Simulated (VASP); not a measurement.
# SrCu2Sb2 (P4/nmm) in VASP: a series of runs, part 2 of 2

VASP 6.6.1. Earlier steps stand in the parts before.

## 4. Single point, PBEsol

This run uses another cell than the first one, of 21.75 Å³/atom.

The input, INCAR:

```
PREC = Accurate ; ENCUT = 520
EDIFF = 1E-6 ; ISMEAR = 0
SIGMA = 0.1 ; LREAL = False
LASPH = True ; NELM = 80
ALGO = Fast ; ISIF = 2
LWAVE = False ; LCHARG = False
GGA = PS ; NBANDS = 53
```

The input, KPOINTS:

```
Automatic mesh
0
Gamma
  8 8 4
```

The input, POSCAR:

```
SrCu2Sb2
1.0
    4.5194949722      0.0000000000      0.0000000000
    0.0000000000      4.5194949722      0.0000000000
    0.0000000000      0.0000000000     10.6489027819
Sr Cu Sb
2 4 4
Direct
    0.5000000000      0.0000000000      0.2370827483
    0.0000000000      0.5000000000      0.7629172517
    0.5000000000      0.0000000000      0.6329667964
    0.0000000000      0.0000000000      0.0000000000
    0.0000000000      0.5000000000      0.3670332036
    0.5000000000      0.5000000000      0.0000000000
    0.0000000000      0.5000000000      0.1285308102
    0.5000000000      0.5000000000      0.5000000000
    0.0000000000      0.0000000000      0.5000000000
    0.5000000000      0.0000000000      0.8714691898
```

Potentials or basis: VASP PAW PBE potentials, release 64 (Sr_sv, Cu, Sb).

On the command line:

```console
$ cat potpaw_PBE.64/Sr_sv/POTCAR potpaw_PBE.64/Cu/POTCAR potpaw_PBE.64/Sb/POTCAR > POTCAR
$ mpirun -np 1 vasp_std > vasp.out
```

OUTCAR:

```text
PREC = Accurate
   ENCUT = 520
   EDIFF = 1E-6
   ISMEAR = 0
   LREAL = False
   LASPH = True
   NELM = 80
   ISIF = 2
   GGA = PS

 ion  position               nearest neighbor table
   1  0.500  0.000  0.237-   4 3.39   6 3.39   6 3.39   4 3.39   7 3.40   7 3.40   7 3.40   7 3.40
                             5 3.48   5 3.48   5 3.48   5 3.48   8 3.60   9 3.60   9 3.60   8 3.60
   2  0.000  0.500  0.763-   4 3.39   6 3.39   4 3.39   6 3.39  10 3.40  10 3.40  10 3.40  10 3.40
                             3 3.48   3 3.48   3 3.48   3 3.48   8 3.60   9 3.60   8 3.60   9 3.60
   3  0.500  0.000  0.633-  10 2.54   9 2.67   8 2.67   8 2.67   9 2.67   2 3.48   2 3.48   2 3.48
                             2 3.48
   4  0.000  0.000  0.000-   7 2.64  10 2.64   7 2.64  10 2.64   2 3.39   1 3.39   1 3.39   2 3.39

   5  0.000  0.500  0.367-   7 2.54   8 2.67   9 2.67   9 2.67   8 2.67   1 3.48   1 3.48   1 3.48
                             1 3.48
   6  0.500  0.500  0.000-   7 2.64  10 2.64  10 2.64   7 2.64   1 3.39   1 3.39   2 3.39   2 3.39

   7  0.000  0.500  0.129-   5 2.54   4 2.64   6 2.64   4 2.64   6 2.64   1 3.40   1 3.40   1 3.40
                             1 3.40   2 3.89
   8  0.500  0.500  0.500-   3 2.67   5 2.67   3 2.67   5 2.67   9 3.20   9 3.20   9 3.20   9 3.20
                             2 3.60   1 3.60   2 3.60   1 3.60
   9  0.000  0.000  0.500-   3 2.67   5 2.67   5 2.67   3 2.67   8 3.20   8 3.20   8 3.20   8 3.20
                             1 3.60   2 3.60   2 3.60   1 3.60
  10  0.500  0.000  0.871-   3 2.54   4 2.64   6 2.64   6 2.64   4 2.64   2 3.40   2 3.40   2 3.40
                             2 3.40   1 3.89

  LATTYP: Found a simple tetragonal cell.
 ALAT       =     4.5194949722
 C/A-ratio  =     2.3562152071

  Lattice vectors:

 A1 = (   4.5194949722,   0.0000000000,   0.0000000000)
 A2 = (   0.0000000000,   4.5194949722,   0.0000000000)
 A3 = (   0.0000000000,   0.0000000000,  10.6489027819)

Analysis of symmetry for initial positions (statically):
=====================================================================
 Subroutine PRICEL returns:
 Original cell was already a primitive cell.

 Routine SETGRP: Setting up the symmetry group for a
 simple tetragonal supercell.

[... 164 lines left out ...]
   IVDW    =     0    specifies the selected vdW correction
   LEPSILON=     F    determine dielectric tensor
   LRPA    =     F    only Hartree local field effects (RPA)
 non-spin polarized calculation
 RMM-DIIS sequential band-by-band and
 Gauss-broadening in eV      SIGMA  =   0.10
  energy-cutoff  :      520.00
  volume of cell :      217.51
 maximum number of plane-waves:      5888
 NGX is ok and might be reduce to    36
   NGX = 17   NGY = 17   NGZ = 39

 number of electron      84.0000029 magnetization

 Free energy of the ion-electron system (eV)
  ---------------------------------------------------
  ext. energy  EPLUGINS =         0.00000000
  ---------------------------------------------------
  free energy    TOTEN  =       -43.72763521 eV

  energy without entropy =      -43.71090306  energy(sigma->0) =      -43.71926913

 E-fermi :   6.7499     XC(G=0): -10.5457

 val. band max:        6.7166569919   @ k =   0.3750   0.0000   0.5000
 cond. band min:       6.7621172808   @ k =   0.3750   0.0000   0.2500
 fundamental gap:      0.0454602888
 Fermi energy:         6.7499201339

 k-point     1 :       0.0000    0.0000    0.0000
  band No.  band energies     occupation
      1     -28.6390      2.00000
      2     -28.6388      2.00000
      3     -10.7927      2.00000
      4     -10.7588      2.00000
      5     -10.6781      2.00000
      6     -10.6781      2.00000
[... 1333 lines left out ...]
     52      10.5937      0.00000
     53      11.3331      0.00000

 [... further k-points ...]
[... 5 lines left out ...]
  --------------------------------------------------------------------------------------
  -------------------------------------------------------------------------------------
  Total        0.4937314      0.4937314      0.4795101      0.0000000      0.0000000      0.0000000
  in kB        3.6367771      3.6367771      3.5320242      0.0000000      0.0000000      0.0000000
  external PRESSURE =       3.6018595 kB  Pullay stress =       0.0000000 kB

 VOLUME and BASIS-vectors are now :
 -----------------------------------------------------------------------------
  energy-cutoff  :      520.00
  volume of cell :      217.51
      direct lattice vectors                 reciprocal lattice vectors
     4.519494972  0.000000000  0.000000000     0.221263660  0.000000000  0.000000000
     0.000000000  4.519494972  0.000000000     0.000000000  0.221263660  0.000000000
     0.000000000  0.000000000 10.648902782     0.000000000  0.000000000  0.093906388

 POSITION                                       TOTAL-FORCE (eV/Angst)
 -----------------------------------------------------------------------------------
      2.25975      0.00000      2.52467         0.000000      0.000000      0.000675
      0.00000      2.25975      8.12423        -0.000000     -0.000000     -0.000675
      2.25975      0.00000      6.74040         0.000000      0.000000      0.015181
      0.00000      0.00000      0.00000         0.000000      0.000000      0.000000
      0.00000      2.25975      3.90850         0.000000      0.000000     -0.015181
      2.25975      2.25975      0.00000         0.000000      0.000000      0.000000
      0.00000      2.25975      1.36871        -0.000000      0.000000      0.010936
      2.25975      2.25975      5.32445         0.000000      0.000000      0.000000
      0.00000      0.00000      5.32445         0.000000     -0.000000      0.000000
      2.25975      0.00000      9.28019         0.000000     -0.000000     -0.010936
 -----------------------------------------------------------------------------------
    total drift:                                0.000000      0.000000      0.000000

  FREE ENERGIE OF THE ION-ELECTRON SYSTEM (eV)
  ---------------------------------------------------
  free  energy   TOTEN  =       -43.7276352062 eV

  energy  without entropy=      -43.7109030603  energy(sigma->0) =      -43.71926913
```

OSZICAR:

```text
N       E                     dE             d eps       ncg     rms          rms(c)
DAV:   1     0.804028515446E+03    0.80403E+03   -0.33570E+04  4770   0.173E+03
DAV:   2     0.591437633268E+02   -0.74488E+03   -0.72274E+03  4806   0.420E+02
DAV:   3    -0.399873923148E+02   -0.99131E+02   -0.94952E+02  6015   0.177E+02
[... 21 lines left out ...]
RMM:  25    -0.437276300950E+02   -0.39169E-05   -0.41016E-05  6970   0.199E-02    0.130E-02
RMM:  26    -0.437276317734E+02   -0.16784E-05   -0.28367E-05  7253   0.211E-02    0.198E-02
RMM:  27    -0.437276331800E+02   -0.14065E-05   -0.18271E-05  5914   0.144E-02    0.193E-02
RMM:  28    -0.437276344480E+02   -0.12681E-05   -0.14012E-05  5620   0.127E-02    0.167E-02
RMM:  29    -0.437276352062E+02   -0.75811E-06   -0.80436E-06  4879   0.117E-02
   1 F= -.43727635E+02 E0= -.43719269E+02  d E =-.167321E-01
```

stdout:

```text
POSCAR found type information on POSCAR SrCuSb
 POSCAR found :  3 types and      10 ions
 scaLAPACK will be used
 -----------------------------------------------------------------------------
|                                                                             |
|                                                                             |
|     You enforced a specific xc type in the INCAR file but a different       |
|     I HOPE YOU KNOW WHAT YOU ARE DOING!                                     |
|                                                                             |
 -----------------------------------------------------------------------------

 LDA part: xc-table for (Slater+PW92), standard interpolation
 POSCAR, INCAR and KPOINTS ok, starting setup
 FFT: planning ... GRIDC
 FFT: planning ... GRID_SOFT
 FFT: planning ... GRID
 WAVECAR not read
 entering main loop
WARNING in EDDRMM: call to ZHEGV failed, returncode =   6  3     13
WARNING in EDDRMM: call to ZHEGV failed, returncode =   6  3     26
WARNING in EDDRMM: call to ZHEGV failed, returncode =   8  4     25
WARNING in EDDRMM: call to ZHEGV failed, returncode =   6  3     36
WARNING in EDDRMM: call to ZHEGV failed, returncode =   8  4     16
WARNING in EDDRMM: call to ZHEGV failed, returncode =   6  3     28
WARNING in EDDRMM: call to ZHEGV failed, returncode =   8  4     24
WARNING in EDDRMM: call to ZHEGV failed, returncode =   6  3     43
```

Wall time 16 min (1 thread of Intel Xeon 6975P-C (Granite Rapids), shared host); peak memory 0.61 GiB.

Results:

* Free energy: -43.7276 eV
* Pressure: 0.4 GPa
* Largest force: 0.015 eV/Å
* Band gap on the k mesh: zero (bands 42 and 43 overlap by 1.06 eV)

Forces on the atoms (eV/Å):
```
Sr   0.000  0.000  0.001
Sr   0.000  0.000 -0.001
Cu   0.000  0.000  0.015
Cu   0.000  0.000  0.000
Cu   0.000  0.000 -0.015
Cu   0.000  0.000  0.000
Sb   0.000  0.000  0.011
Sb   0.000  0.000  0.000
Sb   0.000  0.000  0.000
Sb   0.000  0.000 -0.011
```

Caveat: the PAW data sets were made with another functional, which shifts forces and pressure a little; spin-orbit coupling is left out, which moves the levels of the heavy elements.

## 5. Summary

```csv
cell,cutoff (eV),gap on the mesh (eV),pressure (GPa),largest force (eV/Å)
"a = 4.326, b = 4.326, c = 10.227 Å, 10 atoms, atomic positions A",600,none,12.8,0.03
"a = 4.378, b = 4.378, c = 10.328 Å, 10 atoms, atomic positions B",600,none,8.9,0.03
"a = 4.519, b = 4.519, c = 10.649 Å, 10 atoms, atomic positions C",520,none,0.4,0.02
```

Alike in all rows: task single point; level PBEsol; potentials or basis VASP PAW PBE potentials, release 64 (Sr_sv, Cu, Sb); no spin polarisation; k mesh 8 × 8 × 4; smearing gaussian 0.1 eV.

Caveats: the PAW data sets were made with another functional, which shifts forces and pressure a little; spin-orbit coupling is left out, which moves the levels of the heavy elements; the cell stands under pressure (at least some runs).

Total energies depend on the potentials used, so only differences within one code and one set of settings carry meaning.

The gap in the log of VASP goes by the Fermi energy; the results here count the filled bands.